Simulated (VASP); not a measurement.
# RbAuBr3 (Pm-3m) in VASP: further runs

The runs below take RbAuBr3 through single point, relaxation of cell and atoms, with r2SCAN+D3(BJ).

Everything below comes from runs of VASP 6.6.1. Logs are shortened: lines on timing, memory, paths and dates and some standing lists are left out, and cuts for length are marked.

## 1. The cell of the first run

The structure is cubic, space group Pm-3m (No. 221). The conventional cell has a = 5.332 Å, b = 5.332 Å, c = 5.332 Å, α = 90.00°, β = 90.00°, γ = 90.00°. Within 5.0 Å of Rb (site symmetry m-3m) lie 12 Br at 3.77 Å and 8 Au at 4.62 Å. Within 3.5 Å of Au (site symmetry m-3m) lie 6 Br at 2.67 Å. Within 3.5 Å of Br (site symmetry 4/mmm) lie 2 Au at 2.67 Å.

## 2. Single point, r2SCAN+D3(BJ)

File POSCAR:

```
RbAuBr3
1.0
    5.3323372613      0.0000000000      0.0000000000
    0.0000000000      5.3323372613      0.0000000000
    0.0000000000      0.0000000000      5.3323372613
Rb Au Br
1 1 3
Direct
    0.5000000000      0.5000000000      0.5000000000
    0.0000000000      0.0000000000      0.0000000000
    0.5000000000      0.0000000000      0.0000000000
    0.0000000000      0.0000000000      0.5000000000
    0.0000000000      0.5000000000      0.0000000000
```

File INCAR.step1:

```
SYSTEM = RbAuBr3
ALGO = Normal ; EDIFF = 1E-4
ENCUT = 520 ; GGA = PE
ISMEAR = 1 ; LASPH = .True.
LCHARG = .False. ; LREAL = .False.
LWAVE = .True. ; NBANDS = 28
NELM = 60 ; PREC = Accurate
SIGMA = 0.1
```

File INCAR.step2:

```
SYSTEM = RbAuBr3
ALGO = Normal ; EDIFF = 1E-6
ENCUT = 520 ; ISIF = 2
ISMEAR = 1 ; ISTART = 1
IVDW = 12 ; LASPH = .True.
LCHARG = .True. ; LELF = .True.
LMIXTAU = .True. ; LREAL = .False.
LVHAR = .True. ; LWAVE = .False.
METAGGA = R2SCAN ; NBANDS = 28
NELM = 60 ; PREC = Accurate
SIGMA = 0.1 ; VDW_A1 = 0.49484001
VDW_A2 = 5.73083694 ; VDW_S6 = 1.0
VDW_S8 = 0.78981345
```

File KPOINTS:

```
Automatic mesh
0
Gamma
  4 4 4
  0.5 0.5 0.5
```

Potentials or basis: VASP PAW PBE potentials, release 64 (Rb_sv, Au, Br).

Run with:

```bash
$ cat potpaw_PBE.64/Rb_sv/POTCAR potpaw_PBE.64/Au/POTCAR potpaw_PBE.64/Br/POTCAR > POTCAR
$ cp INCAR.step1 INCAR
$ mpirun -np 1 vasp_std > vasp.out
$ cp INCAR.step2 INCAR
$ mpirun -np 1 vasp_std > vasp.out
```

OUTCAR:

```text
SYSTEM = RbAuBr3
   EDIFF = 1E-6
   ENCUT = 520
   ISIF = 2
   ISMEAR = 1
   ISTART = 1
   IVDW = 12
   LASPH = .True.
   LREAL = .False.
   METAGGA = R2SCAN
   NELM = 60
   PREC = Accurate
 IVDW          = 12

 ion  position               nearest neighbor table
   1  0.500  0.500  0.500-   3 3.77   4 3.77   5 3.77   3 3.77   5 3.77   3 3.77   4 3.77   3 3.77
                             4 3.77   5 3.77   5 3.77   4 3.77   2 4.62   2 4.62   2 4.62   2 4.62
   2  0.000  0.000  0.000-   3 2.67   4 2.67   5 2.67   4 2.67   5 2.67   3 2.67   1 4.62   1 4.62
                             1 4.62   1 4.62   1 4.62   1 4.62   1 4.62   1 4.62
   3  0.500  0.000  0.000-   2 2.67   2 2.67   1 3.77   1 3.77   1 3.77   1 3.77
   4  0.000  0.000  0.500-   2 2.67   2 2.67   1 3.77   1 3.77   1 3.77   1 3.77
   5  0.000  0.500  0.000-   2 2.67   2 2.67   1 3.77   1 3.77   1 3.77   1 3.77

  LATTYP: Found a simple cubic cell.
 ALAT       =     5.3323372613

  Lattice vectors:

 A1 = (   5.3323372613,   0.0000000000,   0.0000000000)
 A2 = (   0.0000000000,   5.3323372613,   0.0000000000)
 A3 = (   0.0000000000,   0.0000000000,   5.3323372613)

Analysis of symmetry for initial positions (statically):
=====================================================================
 Subroutine PRICEL returns:
 Original cell was already a primitive cell.

 Routine SETGRP: Setting up the symmetry group for a
 simple cubic supercell.

 Subroutine GETGRP returns: Found 48 space group operations
 (whereof 48 operations were pure point group operations)
 out of a pool of 48 trial point group operations.

The static configuration has the point symmetry O_h .

Analysis of symmetry for dynamics (positions and initial velocities):
=====================================================================
 Subroutine PRICEL returns:
 Original cell was already a primitive cell.

 Routine SETGRP: Setting up the symmetry group for a
 simple cubic supercell.

 Subroutine GETGRP returns: Found 48 space group operations
 (whereof 48 operations were pure point group operations)
 out of a pool of 48 trial point group operations.

The dynamic configuration has the point symmetry O_h .

 Subroutine INISYM returns: Found 48 space group operations
 (whereof 48 operations are pure point group operations),
 and found     1 'primitive' translations

----------------------------------------------------------------------------------------

                                     Primitive cell

  volume of cell :     151.6187

  direct lattice vectors                    reciprocal lattice vectors
     5.332337261  0.000000000  0.000000000     0.187535025  0.000000000  0.000000000
     0.000000000  5.332337261  0.000000000     0.000000000  0.187535025  0.000000000
     0.000000000  0.000000000  5.332337261     0.000000000  0.000000000  0.187535025

  length of vectors
     5.332337261  5.332337261  5.332337261     0.187535025  0.187535025  0.187535025

  position of ions in fractional coordinates (direct lattice)
     0.500000000  0.500000000  0.500000000
     0.000000000  0.000000000  0.000000000
     0.500000000  0.000000000  0.000000000
     0.000000000  0.000000000  0.500000000
     0.000000000  0.500000000  0.000000000

  ion indices of the primitive-cell ions
   primitive index   ion index
                 1           1
                 2           2
                 3           3
                 4           4
                 5           5

----------------------------------------------------------------------------------------

 KPOINTS: Automatic mesh

Automatic generation of k-mesh.
 Grid dimensions read from file:
 generate k-points for:    4    4    4

 Generating k-lattice:

  Cartesian coordinates                     Fractional coordinates (reciprocal lattice)
     0.046883756  0.000000000  0.000000000     0.250000000  0.000000000  0.000000000
     0.000000000  0.046883756  0.000000000     0.000000000  0.250000000  0.000000000
     0.000000000  0.000000000  0.046883756     0.000000000  0.000000000  0.250000000

  Length of vectors
     0.046883756  0.046883756  0.046883756

  Shift w.r.t. Gamma in fractional coordinates (k-lattice)
     0.500000000  0.500000000  0.500000000

 Subroutine IBZKPT returns following result:
 ===========================================

 Found      4 irreducible k-points:

 Following reciprocal coordinates:
            Coordinates               Weight
  0.125000  0.125000  0.125000      8.000000
  0.375000  0.125000  0.125000     24.000000
  0.375000  0.375000  0.125000     24.000000
  0.375000  0.375000  0.375000      8.000000
   k-points           NKPTS =      4   k-points in BZ     NKDIM =      4   number of bands    NBANDS=     28
   number of dos      NEDOS =    301   number of ions     NIONS =      5
   total plane-waves  NPLWV =  64000
   dimension x,y,z NGX =    40 NGY =   40 NGZ =   40
   dimension x,y,z NGXF=    80 NGYF=   80 NGZF=   80
   ions per type =               1   1   3
   NGX,Y,Z   is equivalent  to a cutoff of  12.47, 12.47, 12.47 a.u.
   NGXF,Y,Z  is equivalent  to a cutoff of  24.94, 24.94, 24.94 a.u.
 SYSTEM =  RbAuBr3
   PREC   = accura    normal or accurate (medium, high low for compatibility)
   ISTART =      1    job   : 0-new  1-cont  2-samecut
   ICHARG =      0    charge: 1-file 2-atom 10-const
   ISPIN  =      1    spin polarized calculation?
   LNONCOLLINEAR =      F non collinear calculations
   LSORBIT =      F    spin-orbit coupling
   LASPH  =      T    aspherical Exc in radial PAW
   ENCUT  =  520.0 eV  38.22 Ry    6.18 a.u.   9.91  9.91  9.91*2*pi/ulx,y,z
   NELM   =     60;   NELMIN=  2; NELMDL=  0     # of ELM steps
   EDIFF  = 0.1E-05   stopping-criterion for ELM
   LREAL  =      F    real-space projection
   EDIFFG = 0.1E-04   stopping-criterion for IOM
   NSW    =      0    number of steps for IOM
   IBRION =     -1    ionic relax: 0-MD 1-quasi-New 2-CG
   NFREE  =      0    steps in history (QN), initial steepest desc. (CG)
   ISIF   =      2    stress and relaxation
   ISYM   =      2    0-nonsym 1-usesym 2-fastsym
   POTIM  = 0.5000    time-step for ionic-motion
   TEBEG  =    0.0;   TEEND  =   0.0 temperature during run
   PSTRESS=    0.0 pullay stress
   NELECT =      41.0000    total number of electrons
   NUPDOWN=      -1.0000    fix difference up-down
   EMIN   =  10.00;   EMAX   =-10.00  energy-range for DOS
   EFERMI =   0.00;   METHOD = LEGACY
   ISMEAR =     1;   SIGMA  =   0.10  broadening in eV -4-tet -1-fermi 0-gaus
   EFERMI_NEDOS =   21; number of points for ismear=-14 and -15
   IALGO  =     38    algorithm
   IMIX   =      4    mixing-type and parameters
     AMIX     =   0.40;   BMIX     =  1.00
     AMIX_MAG =   1.60;   BMIX_MAG =  1.00
  volume/ion in A,a.u.               =      30.32       204.63
  Fermi-wavevector in a.u.,A,eV,Ry     =   1.058649  2.000556 15.248552  1.120737
  Thomas-Fermi vector in A             =   2.193966
   LORBIT       =      0    0 simple, 1 ext, 2 COOP (PROOUT), +10 PAW based schemes
   METAGGA = R2SCAN    functional components
   LHFCALC =     F    Hartree Fock is set to
   AEXX    =    0.0000 exact exchange contribution
   IVDW    =    12    specifies the selected vdW correction
   LEPSILON=     F    determine dielectric tensor
   LRPA    =     F    only Hartree local field effects (RPA)
 non-spin polarized calculation
 Methfessel and Paxton  Order N= 1 SIGMA  =   0.10
  energy-cutoff  :      520.00
  volume of cell :      151.62
 maximum number of plane-waves:      4107
 NGX is ok and might be reduce to    40
   NGX = 19   NGY = 19   NGZ = 19

 number of electron      40.9999991 magnetization

 Free energy of the ion-electron system (eV)
  ---------------------------------------------------
  ext. energy  EPLUGINS =         0.00000000
  ---------------------------------------------------
  free energy    TOTEN  =      -109.03639933 eV

  energy without entropy =     -109.02748645  energy(sigma->0) =     -109.03342837

 E-fermi :   1.9536     XC(G=0):  -9.0076

 val. band max:        0.4200843700   @ k =   0.3750   0.1250   0.1250
 cond. band min:       1.9691336252   @ k =   0.3750   0.3750   0.3750
 fundamental gap:      1.5490492552
 Fermi energy:         1.9535670885

 k-point     1 :       0.1250    0.1250    0.1250
  band No.  band energies     occupation
      1     -25.5959      2.00000
      2     -14.1879      2.00000
      3     -13.5886      2.00000
      4     -13.5886      2.00000
      5      -9.1489      2.00000
      6      -9.1489      2.00000
[... 20 lines left out ...]
     27       8.6019      0.00000
     28       8.6019      0.00000

 k-point     2 :       0.3750    0.1250    0.1250
  band No.  band energies     occupation
      1     -25.5953      2.00000
      2     -14.0466      2.00000
      3     -13.6509      2.00000
      4     -13.5832      2.00000
      5      -9.1471      2.00000
      6      -9.1398      2.00000
[... 20 lines left out ...]
     27       9.3547      0.00000
     28       9.3989      0.00000

 k-point     3 :       0.3750    0.3750    0.1250
  band No.  band energies     occupation
      1     -25.5947      2.00000
      2     -13.8927      2.00000
      3     -13.6560      2.00000
      4     -13.6294      2.00000
      5      -9.1505      2.00000
      6      -9.1487      2.00000
[... 20 lines left out ...]
     27       9.0420      0.00000
     28       9.2975      0.00000

 k-point     4 :       0.3750    0.3750    0.3750
  band No.  band energies     occupation
      1     -25.5942      2.00000
      2     -13.7608      2.00000
      3     -13.6454      2.00000
      4     -13.6454      2.00000
      5      -9.1735      2.00000
      6      -9.1735      2.00000
[... 20 lines left out ...]
     27       9.5115      0.00000
     28       9.5115      0.00000

------------------------ aborting loop because EDIFF is reached ----------------------------------------

 Edisp (eV)   -0.63955

 E8    (eV) :    -0.2230

  FORCE on cell =-STRESS in cart. coord.  units (eV):
  Direction    XX          YY          ZZ          XY          YZ          ZX
  --------------------------------------------------------------------------------------
  -------------------------------------------------------------------------------------
  Total       0.05418     0.05418     0.05418     0.00000    -0.00000     0.00000
  in kB       0.57255     0.57255     0.57255     0.00000    -0.00000     0.00000
  external pressure =        0.57 kB  Pullay stress =        0.00 kB

 VOLUME and BASIS-vectors are now :
 -----------------------------------------------------------------------------
  energy-cutoff  :      520.00
  volume of cell :      151.62
      direct lattice vectors                 reciprocal lattice vectors
     5.332337261  0.000000000  0.000000000     0.187535025  0.000000000  0.000000000
     0.000000000  5.332337261  0.000000000     0.000000000  0.187535025  0.000000000
     0.000000000  0.000000000  5.332337261     0.000000000  0.000000000  0.187535025

 POSITION                                       TOTAL-FORCE (eV/Angst)
 -----------------------------------------------------------------------------------
      2.66617      2.66617      2.66617         0.000000      0.000000      0.000000
      0.00000      0.00000      0.00000         0.000000      0.000000      0.000000
      2.66617      0.00000      0.00000         0.000000      0.000000      0.000000
      0.00000      0.00000      2.66617         0.000000      0.000000      0.000000
      0.00000      2.66617      0.00000         0.000000      0.000000      0.000000
 -----------------------------------------------------------------------------------
    total drift:                               -0.000000      0.000000     -0.000000

  FREE ENERGIE OF THE ION-ELECTRON SYSTEM (eV)
  ---------------------------------------------------
  free  energy   TOTEN  =      -109.6759542384 eV

  energy  without entropy=     -109.6670413627  energy(sigma->0) =     -109.67298328
```

Run time: 60 s. Hardware: 1 thread of Oxide Virtual Turin-like, shared host; peak memory 0.23 GiB.

What came out:

* Free energy: -109.6760 eV
* Pressure: 0.1 GPa
* Dispersion energy per atom: -0.128 eV

Caveat: the PAW data sets were made with another functional, which shifts forces and pressure a little; spin-orbit coupling is left out, which moves the levels of the heavy elements; an odd number of electrons without spin polarisation forces a metal; a magnetic or distorted state may lie lower; pairwise dispersion overbinds metals, which lowers pressure and volume.

## 3. Relaxation of cell and atoms, r2SCAN+D3(BJ)

This run uses another cell than the first one, of 32.14 Å³/atom, 1.060 times its volume.

Changes to POSCAR since step 2:

```diff
@@ -2,5 +2,5 @@
 1.0
-    5.3323372613      0.0000000000      0.0000000000
-    0.0000000000      5.3323372613      0.0000000000
-    0.0000000000      0.0000000000      5.3323372613
+    5.4369900000      0.0000000000      0.0000000000
+    0.0000000000      5.4369900000      0.0000000000
+    0.0000000000      0.0000000000      5.4369900000
 Rb Au Br
```

File INCAR.step1:

```
SYSTEM = RbAuBr3
PREC     = Accurate       ! precision mode
ENCUT    = 600            ! plane-wave cutoff, eV
ISMEAR   = 1              ! smearing method
SIGMA    = 0.1            ! smearing width, eV
LREAL    = .False.        ! projectors in reciprocal space
LASPH    = .True.         ! aspherical terms in the spheres
NELM     = 60             ! most SCF steps
GGA      = PE             ! functional
ALGO     = Normal         ! electronic algorithm
EDIFF    = 1E-4           ! SCF threshold, eV
LWAVE    = .True.         ! write WAVECAR
LCHARG   = .False.        ! write CHGCAR
```

File INCAR.step2:

```
SYSTEM = RbAuBr3
PREC     = Accurate       ! precision mode
ENCUT    = 600            ! plane-wave cutoff, eV
EDIFF    = 1E-6           ! SCF threshold, eV
ISMEAR   = 1              ! smearing method
SIGMA    = 0.1            ! smearing width, eV
LREAL    = .False.        ! projectors in reciprocal space
LASPH    = .True.         ! aspherical terms in the spheres
NELM     = 60             ! most SCF steps
ALGO     = Normal         ! electronic algorithm
ISIF     = 3              ! what is computed and relaxed
LWAVE    = .False.        ! write WAVECAR
LCHARG   = .False.        ! write CHGCAR
METAGGA  = R2SCAN         ! meta-GGA
LMIXTAU  = .True.       
IVDW     = 12             ! dispersion correction
VDW_S6   = 1.0          
VDW_S8   = 0.78981345   
VDW_A1   = 0.49484001   
VDW_A2   = 5.73083694   
IBRION   = 2              ! ionic algorithm
NSW      = 80             ! ionic steps
EDIFFG   = -0.1           ! ionic threshold
ISTART   = 1
```

KPOINTS is that of step 2.

Potentials or basis: VASP PAW PBE potentials, release 64 (Rb_sv, Au, Br).

Run with:

```bash
$ cat potpaw_PBE.64/Rb_sv/POTCAR potpaw_PBE.64/Au/POTCAR potpaw_PBE.64/Br/POTCAR > POTCAR
$ cp INCAR.step1 INCAR
$ mpirun -np 1 vasp_std > vasp.out
$ cp INCAR.step2 INCAR
$ mpirun -np 1 vasp_std > vasp.out
```

It took 3.3 min on 1 thread of Oxide Virtual Turin-like, shared host; peak memory 0.34 GiB.

The run converged. Its results:

```
Free energy                            : -109.6778 eV
Relaxed volume                         : 30.40 Å³/atom
Relaxed cell                           : a = 5.337 Å, b = 5.337 Å, c = 5.337 Å, α = 90.00°, β = 90.00°, γ = 90.00°
Space group after relaxing (to 0.05 Å) : Pm-3m (No. 221)
Energy gained by relaxing              : 11.3 meV/atom
Ionic steps                            : 2
Pressure after relaxing                : 0.0 GPa
Dispersion energy per atom             : -0.128 eV
```

The path:
```csv
step,energy change (eV),largest force (eV/Å),pressure (GPa),volume (Å³)
1,0.0000,0.0000,-1.90,160.72
2,-0.0566,0.0000,-0.04,152.01
```

Final structure:
```
Rb Au Br
1.0
     5.33691    0.00000    0.00000
     0.00000    5.33691    0.00000
     0.00000    0.00000    5.33691
Rb Au Br
1 1 3
Direct
  0.50000 0.50000 0.50000
  0.00000 0.00000 0.00000
  0.50000 0.00000 0.00000
  0.00000 0.00000 0.50000
  0.00000 0.50000 0.00000
```

Levels at points of the mesh, in eV from the Fermi level:
```csv
k point,band 18,band 19,band 20,band 21,band 22,band 23
"(0.12, 0.12, 0.12)",-2.64,-2.55,-2.01,-2.01,0.65,4.11
```

Caveat: the PAW data sets were made with another functional, which shifts forces and pressure a little; spin-orbit coupling is left out, which moves the levels of the heavy elements; an odd number of electrons without spin polarisation forces a metal; a magnetic or distorted state may lie lower; pairwise dispersion overbinds metals, which lowers pressure and volume.
